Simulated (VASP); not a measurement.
# TeO2: input slips in a band-gap run and what they do, part 2 of 2

Aim: see how common mistakes in a band-structure run show up, on TeO2. The starting structure is a measured crystal structure from the Crystallography Open Database. The atoms were first relaxed with LDA in that cell, in a run that isn't shown, and the relaxed structure is the one below.

VASP 6.6.1.

Results so far: reference 2.880 eV.

## (4) Bands with one electron missing

Level of this step: LDA; plane waves and PAW (Te, O) (VASP).

A slip made on purpose: one electron missing. Against step 2 the input has NELECT = 71 (also changed: NELM).

Input file INCAR:

```
SYSTEM = TeO2
PREC = Accurate
ENCUT = 460
EDIFF = 1E-06
NELM = 60
ISMEAR = 0
SIGMA = 0.03
LREAL = .FALSE.
ALGO = Normal
GGA = CA
NBANDS = 64
LORBIT = 11
LWAVE = .FALSE.
LCHARG = .FALSE.
KPAR = 8
NCORE = 2
LASPH = .TRUE.
NELECT = 71
```

Input file POSCAR:

```
TeO2
1.0
    4.8082000000      0.0000000000      0.0000000000
    0.0000000000      4.8082000000      0.0000000000
    0.0000000000      0.0000000000      7.6120000000
Te O
4 8
Direct
    0.5234175013      0.4765824987      0.7500000000
    0.9765824987      0.9765824987      0.5000000000
    0.4765824987      0.5234175013      0.2500000000
    0.0234175013      0.0234175013      0.0000000000
    0.2547656940      0.1401051468      0.8108979313
    0.3598948532      0.7547656940      0.0608979313
    0.7452343060      0.8598948532      0.3108979313
    0.6401051468      0.2452343060      0.5608979313
    0.7547656940      0.3598948532      0.9391020687
    0.8598948532      0.7452343060      0.6891020687
    0.2452343060      0.6401051468      0.4391020687
    0.1401051468      0.2547656940      0.1891020687
```

Input file KPOINTS:

```
Automatic mesh
0
Gamma
4 4 4
0 0 0
```

Input file KPOINTS_OPT:

```
Line mode
8
Line-mode
Reciprocal
  0.00000000   0.00000000   0.00000000 GAMMA
  0.00000000   0.50000000   0.00000000 X

  0.00000000   0.50000000   0.00000000 X
  0.50000000   0.50000000   0.00000000 M

  0.50000000   0.50000000   0.00000000 M
  0.00000000   0.00000000   0.00000000 GAMMA

  0.00000000   0.00000000   0.00000000 GAMMA
  0.00000000   0.00000000   0.50000000 Z

  0.00000000   0.00000000   0.50000000 Z
  0.00000000   0.50000000   0.50000000 R

  0.00000000   0.50000000   0.50000000 R
  0.50000000   0.50000000   0.50000000 A

  0.50000000   0.50000000   0.50000000 A
  0.00000000   0.00000000   0.50000000 Z

  0.00000000   0.50000000   0.00000000 X
  0.00000000   0.50000000   0.50000000 R

  0.50000000   0.50000000   0.00000000 M
  0.50000000   0.50000000   0.50000000 A
```

The projector-augmented-wave data sets are Te and O (LDA family, release 64).

On the command line:

```console
mpirun -np 16 vasp_std
```

The program printed:

```text
[... set-up lines as in an earlier step ...]
 entering main loop
       N       E                     dE             d eps       ncg     rms          rms(c)
DAV:   1     0.342207469753E+03    0.34221E+03   -0.30930E+04  2304   0.906E+02
DAV:   2    -0.645506280078E+02   -0.40676E+03   -0.38859E+03  2880   0.223E+02
DAV:   3    -0.916583134263E+02   -0.27108E+02   -0.26672E+02  2752   0.571E+01
DAV:   4    -0.919312181210E+02   -0.27290E+00   -0.27274E+00  2648   0.643E+00
DAV:   5    -0.919355523200E+02   -0.43342E-02   -0.43341E-02  2592   0.768E-01BRMIX: very serious problems
 the old and the new charge density differ
 old charge density:    72.00000 new   71.00000
BRMIX: very serious problems
 the old and the new charge density differ
 old charge density:    72.00000 new   71.00000
BRMIX: very serious problems
 the old and the new charge density differ
 old charge density:    72.00000 new   71.00000
BRMIX: very serious problems
 the old and the new charge density differ
 old charge density:    72.00000 new   71.00000
BRMIX: very serious problems
 the old and the new charge density differ
[...]
1 F= -.78245644E+02 E0= -.78243244E+02  d E =-.480002E-02
 Start KPOINTS_OPT (optional k-point list driver)
k-point batch [1-18\72]
       N       E                     dE             ncg
DAV:   1     0.418725999912E+04   -0.19062E+05     2304
DAV:   2    -0.268457141217E+04   -0.68718E+04     2912
DAV:   3    -0.314239793346E+04   -0.45783E+03     2800
DAV:   4    -0.314762274469E+04   -0.52248E+01     2664
DAV:   5    -0.314772900333E+04   -0.10626E+00     2840
DAV:   6    -0.314773194921E+04   -0.29459E-02     2688
DAV:   7    -0.314773206114E+04   -0.11192E-03     2816
DAV:   8    -0.314773206568E+04   -0.45387E-05     2264
DAV:   9    -0.314773206589E+04   -0.21057E-06     1656
[...]
k-point batch [55-72\72]
       N       E                     dE             ncg
DAV:   1     0.426432760353E+04   -0.24183E+05     2304
DAV:   2    -0.265879099983E+04   -0.69231E+04     2912
DAV:   3    -0.312752654216E+04   -0.46874E+03     2816
DAV:   4    -0.313303466969E+04   -0.55081E+01     2656
DAV:   5    -0.313314605079E+04   -0.11138E+00     2856
DAV:   6    -0.313314908301E+04   -0.30322E-02     2704
DAV:   7    -0.313314919706E+04   -0.11405E-03     2792
DAV:   8    -0.313314920123E+04   -0.41765E-05     2160
DAV:   9    -0.313314920143E+04   -0.19710E-06     1576
```

Run time: 29 s. Hardware: 16 MPI ranks of Intel Xeon 6975P-C (Granite Rapids), shared host; peak memory 4.3 GiB.

OUTCAR, selected parts (step 4):

```text
  Total      -17.4339904    -17.4339904    -18.4980107      0.0000000      0.0000000      0.0000000
  in kB     -158.7243497   -158.7243497   -168.4115142      0.0000000      0.0000000      0.0000000
  external PRESSURE =    -161.9534046 kB  Pullay stress =       0.0000000 kB

 POSITION                                       TOTAL-FORCE (eV/Angst)
 -----------------------------------------------------------------------------------
      2.51670      2.29150      5.70900         0.221636     -0.221636     -0.000000
      4.69560      4.69560      3.80600        -0.221636     -0.221636     -0.000000
      2.29150      2.51670      1.90300        -0.221636      0.221636     -0.000000
      0.11260      0.11260      0.00000         0.221636      0.221636     -0.000000
      1.22496      0.67365      6.17256         0.050767      0.158280     -0.170677
      1.73045      3.62906      0.46356        -0.158280      0.050767     -0.170677
      3.58324      4.13455      2.36656        -0.050767     -0.158280     -0.170677
      3.07775      1.17914      4.26956         0.158280     -0.050767     -0.170677
      3.62906      1.73045      7.14844         0.050767     -0.158280      0.170677
      4.13455      3.58324      5.24544        -0.158280     -0.050767      0.170677
      1.17914      3.07775      3.34244        -0.050767      0.158280      0.170677
      0.67365      1.22496      1.43944         0.158280      0.050767      0.170677
 -----------------------------------------------------------------------------------
    total drift:                                0.000000     -0.000000     -0.000000

  FREE ENERGIE OF THE ION-ELECTRON SYSTEM (eV)
  ---------------------------------------------------
  free  energy   TOTEN  =       -78.2456440332 eV

  energy  without entropy=      -78.2408440087  energy(sigma->0) =      -78.24324402

[... 2 parts as in an earlier step ...]

[... 1 further part left out ...]
[key lines of the parts left out:]
E-fermi :   4.4527
```

With one electron missing there is no gap to read, since by its occupations the run counts as a metal (its levels may still leave one).

## (5) Bands with a wide metal-type smearing

A slip made on purpose: a wide metal-type smearing. Against step 2 the input has ISMEAR = 1 and SIGMA = 1 (also changed: NELM).

INCAR, as its differences from that of step 4:

```diff
@@ -5,4 +5,4 @@
 NELM = 60
-ISMEAR = 0
-SIGMA = 0.03
+ISMEAR = 1
+SIGMA = 1
 LREAL = .FALSE.
@@ -17,2 +17 @@
 LASPH = .TRUE.
-NELECT = 71
```

POSCAR is that of step 4.

KPOINTS is that of step 4.

KPOINTS_OPT is that of step 4.

On the command line:

```console
mpirun -np 16 vasp_std
```

The program printed:

```text
[... set-up lines as in an earlier step ...]
 entering main loop
       N       E                     dE             d eps       ncg     rms          rms(c)
DAV:   1     0.357392138062E+03    0.35739E+03   -0.31806E+04  2304   0.928E+02
DAV:   2    -0.601155424508E+02   -0.41751E+03   -0.39779E+03  2880   0.226E+02
DAV:   3    -0.881116927606E+02   -0.27996E+02   -0.27641E+02  2752   0.582E+01
DAV:   4    -0.883947702572E+02   -0.28308E+00   -0.28292E+00  2648   0.656E+00
[...]
DAV:  14    -0.734698999990E+02   -0.30924E-05   -0.35406E-05  2568   0.195E-02    0.566E-02
DAV:  15    -0.734698937945E+02    0.62045E-05   -0.17416E-05  2672   0.181E-02    0.742E-02
DAV:  16    -0.734698943566E+02   -0.56214E-06   -0.28447E-06  2344   0.571E-03
   1 F= -.73469894E+02 E0= -.73634735E+02  d E =0.494523E+00
 Start KPOINTS_OPT (optional k-point list driver)
k-point batch [1-18\72]
       N       E                     dE             ncg
DAV:   1     0.467786624473E+04   -0.19076E+05     2304
DAV:   2    -0.241315398699E+04   -0.70910E+04     2912
DAV:   3    -0.289057317810E+04   -0.47742E+03     2808
DAV:   4    -0.289601280299E+04   -0.54396E+01     2672
DAV:   5    -0.289612204098E+04   -0.10924E+00     2832
DAV:   6    -0.289612502156E+04   -0.29806E-02     2704
DAV:   7    -0.289612513228E+04   -0.11072E-03     2800
DAV:   8    -0.289612513668E+04   -0.44051E-05     2256
DAV:   9    -0.289612513688E+04   -0.20085E-06     1648
[...]
k-point batch [55-72\72]
       N       E                     dE             ncg
DAV:   1     0.476057628667E+04   -0.24275E+05     2304
DAV:   2    -0.238969029494E+04   -0.71503E+04     2904
DAV:   3    -0.287943079658E+04   -0.48974E+03     2824
DAV:   4    -0.288516314066E+04   -0.57323E+01     2656
DAV:   5    -0.288527723889E+04   -0.11410E+00     2856
DAV:   6    -0.288528029839E+04   -0.30595E-02     2696
DAV:   7    -0.288528041099E+04   -0.11260E-03     2808
DAV:   8    -0.288528041503E+04   -0.40396E-05     2184
DAV:   9    -0.288528041522E+04   -0.18953E-06     1584
```

It took 29 s on 16 MPI ranks; peak memory 4.3 GiB.

OUTCAR, selected parts (step 5):

```text
  Total       -4.2201529     -4.2201529     -6.5078534      0.0000000      0.0000000     -0.0000000
  in kB      -38.4215554    -38.4215554    -59.2494766      0.0000000      0.0000000     -0.0000000
  external PRESSURE =     -45.3641958 kB  Pullay stress =       0.0000000 kB

 POSITION                                       TOTAL-FORCE (eV/Angst)
 -----------------------------------------------------------------------------------
      2.51670      2.29150      5.70900         0.108606     -0.108606     -0.000000
      4.69560      4.69560      3.80600        -0.108606     -0.108606      0.000000
      2.29150      2.51670      1.90300        -0.108606      0.108606     -0.000000
      0.11260      0.11260      0.00000         0.108606      0.108606      0.000000
      1.22496      0.67365      6.17256        -0.010360      0.027868     -0.020569
      1.73045      3.62906      0.46356        -0.027868     -0.010360     -0.020569
      3.58324      4.13455      2.36656         0.010360     -0.027868     -0.020569
      3.07775      1.17914      4.26956         0.027868      0.010360     -0.020569
      3.62906      1.73045      7.14844        -0.010360     -0.027868      0.020569
      4.13455      3.58324      5.24544        -0.027868      0.010360      0.020569
      1.17914      3.07775      3.34244         0.010360      0.027868      0.020569
      0.67365      1.22496      1.43944         0.027868     -0.010360      0.020569
 -----------------------------------------------------------------------------------
    total drift:                                0.000000     -0.000000     -0.000000

  FREE ENERGIE OF THE ION-ELECTRON SYSTEM (eV)
  ---------------------------------------------------
  free  energy   TOTEN  =       -73.4698943566 eV

  energy  without entropy=      -73.9644176984  energy(sigma->0) =      -73.63473547

[... 2 parts as in an earlier step ...]

[... 1 further part left out ...]
[key lines of the parts left out:]
E-fermi :   5.1019
```

With a wide metal-type smearing the gap is 2.878 eV, -0.001 eV from the reference.

## (6) Bands with too few electronic steps

A slip made on purpose: too few electronic steps. Against step 2 the input has NELM = 4.

INCAR, as its differences from that of step 5:

```diff
@@ -4,5 +4,5 @@
 EDIFF = 1E-06
-NELM = 60
-ISMEAR = 1
-SIGMA = 1
+NELM = 4
+ISMEAR = 0
+SIGMA = 0.03
 LREAL = .FALSE.
```

POSCAR is that of step 5.

KPOINTS is that of step 5.

KPOINTS_OPT is that of step 5.

On the command line:

```console
mpirun -np 16 vasp_std
```

The program printed:

```text
[... set-up lines as in an earlier step ...]
 entering main loop
       N       E                     dE             d eps       ncg     rms          rms(c)
[... 4 cycles as in an earlier step ...]
 -----------------------------------------------------------------------------
|                                                                             |
|           W    W    AA    RRRRR   N    N  II  N    N   GGGG   !!!           |
|           W    W   A  A   R    R  NN   N  II  NN   N  G    G  !!!           |
|           W    W  A    A  R    R  N N  N  II  N N  N  G       !!!           |
|           W WW W  AAAAAA  RRRRR   N  N N  II  N  N N  G  GGG   !            |
|           WW  WW  A    A  R   R   N   NN  II  N   NN  G    G                |
|           W    W  A    A  R    R  N    N  II  N    N   GGGG   !!!           |
|                                                                             |
|     The electronic self-consistency was not achieved in the given           |
|     number of steps (NELM). The forces and other quantities evaluated       |
|     might not be reliable so examine the results carefully. If you find     |
|     spurious results, we suggest increasing NELM, if you were close to      |
|     convergence or switching to a different ALGO or adjusting the           |
|     density mixing parameters otherwise.                                    |
|                                                                             |
 -----------------------------------------------------------------------------

   1 F= -.88522188E+02 E0= -.88522188E+02  d E =-.286210E-17
 Start KPOINTS_OPT (optional k-point list driver)
k-point batch [1-18\72]
       N       E                     dE             ncg
DAV:   1     0.490416794443E+04   -0.18849E+05     2304
DAV:   2    -0.209915259702E+04   -0.70033E+04     2912
DAV:   3    -0.256658069101E+04   -0.46743E+03     2800
DAV:   4    -0.257184777001E+04   -0.52671E+01     2648
[...]
k-point batch [55-72\72]
       N       E                     dE             ncg
DAV:   1     0.498841583900E+04   -0.24047E+05     2304
DAV:   2    -0.207084831463E+04   -0.70593E+04     2896
DAV:   3    -0.255367726459E+04   -0.48283E+03     2832
DAV:   4    -0.255926766839E+04   -0.55904E+01     2664
```

It took 13 s on 16 MPI ranks; peak memory 4 GiB.

OUTCAR, selected parts (step 6):

```text
  Total      156.9361815    156.9361815    152.5645752      0.0000000      0.0000000      0.0000000
  in kB     1428.7947172   1428.7947172   1388.9942845      0.0000000      0.0000000      0.0000000
  external PRESSURE =    1415.5279063 kB  Pullay stress =       0.0000000 kB

 POSITION                                       TOTAL-FORCE (eV/Angst)
 -----------------------------------------------------------------------------------
      2.51670      2.29150      5.70900        -0.498562      0.498562     -0.000000
      4.69560      4.69560      3.80600         0.498562      0.498562     -0.000000
      2.29150      2.51670      1.90300         0.498562     -0.498562     -0.000000
      0.11260      0.11260      0.00000        -0.498562     -0.498562     -0.000000
      1.22496      0.67365      6.17256         0.097402      0.092804      0.489016
      1.73045      3.62906      0.46356        -0.092804      0.097402      0.489016
      3.58324      4.13455      2.36656        -0.097402     -0.092804      0.489016
      3.07775      1.17914      4.26956         0.092804     -0.097402      0.489016
      3.62906      1.73045      7.14844         0.097402     -0.092804     -0.489016
      4.13455      3.58324      5.24544        -0.092804     -0.097402     -0.489016
      1.17914      3.07775      3.34244        -0.097402      0.092804     -0.489016
      0.67365      1.22496      1.43944         0.092804      0.097402     -0.489016
 -----------------------------------------------------------------------------------
    total drift:                                0.000000     -0.000000     -0.000000

  FREE ENERGIE OF THE ION-ELECTRON SYSTEM (eV)
  ---------------------------------------------------
  free  energy   TOTEN  =       -88.5221878286 eV

  energy  without entropy=      -88.5221878286  energy(sigma->0) =      -88.52218783

[... 2 parts as in an earlier step ...]

[... 1 further part left out ...]
[key lines of the parts left out:]
E-fermi :   3.7290
```

The electronic loop didn't reach EDIFF within its 4 cycles (NELM).

## (7) Comparison

```csv
run,ended,gap (eV),change (eV),core minutes
reference,converged,2.88,-,9.33
no empty bands,converged,-,-,1.76
one electron missing,converged,none,-,7.73
a wide metal-type smearing,converged,2.878,-0.001,7.73
too few electronic steps,not converged,-,-,3.41
```

Core minutes are wall time times ranks of the run shown, on a shared host.

## (8) Results

| Quantity | Value |
| --- | --- |
| reference gap | 2.880 eV |
| gap with one electron missing | none to read from the occupations |
| gap with a wide metal-type smearing | 2.878 eV |
| run with no empty bands | converged |
| run with too few electronic steps | not converged |

**Reading.** The run with too few electronic steps didn't converge. The run without empty bands converged, and still can't show a gap. Finished, but with signs in the output that stand out against the reference: one electron missing, with no gap to read, since by its occupations the run counts as a metal (its levels may still leave one) (signs: a warning on the charge density, a stress of up to 16.8 GPa and forces of up to 0.31 eV/Å); a wide metal-type smearing, with the gap changed by less than 0.01 eV (signs: a large entropy term in the energy and forces of up to 0.15 eV/Å). Further runs on this material are not shown.

[Lines on the potential files, build, host, timing and source positions are cut from VASP's logs without a mark.]

[Logs are printed without paths, hosts, clocks, repeated set-up lines and the standing remarks that a program may print on its own settings, such as how far it seeks lower states.]

[Hosts, paths, dates, database ids (printed as entryN), source tags and the programs' standing remarks are cut or masked in the printed files.]
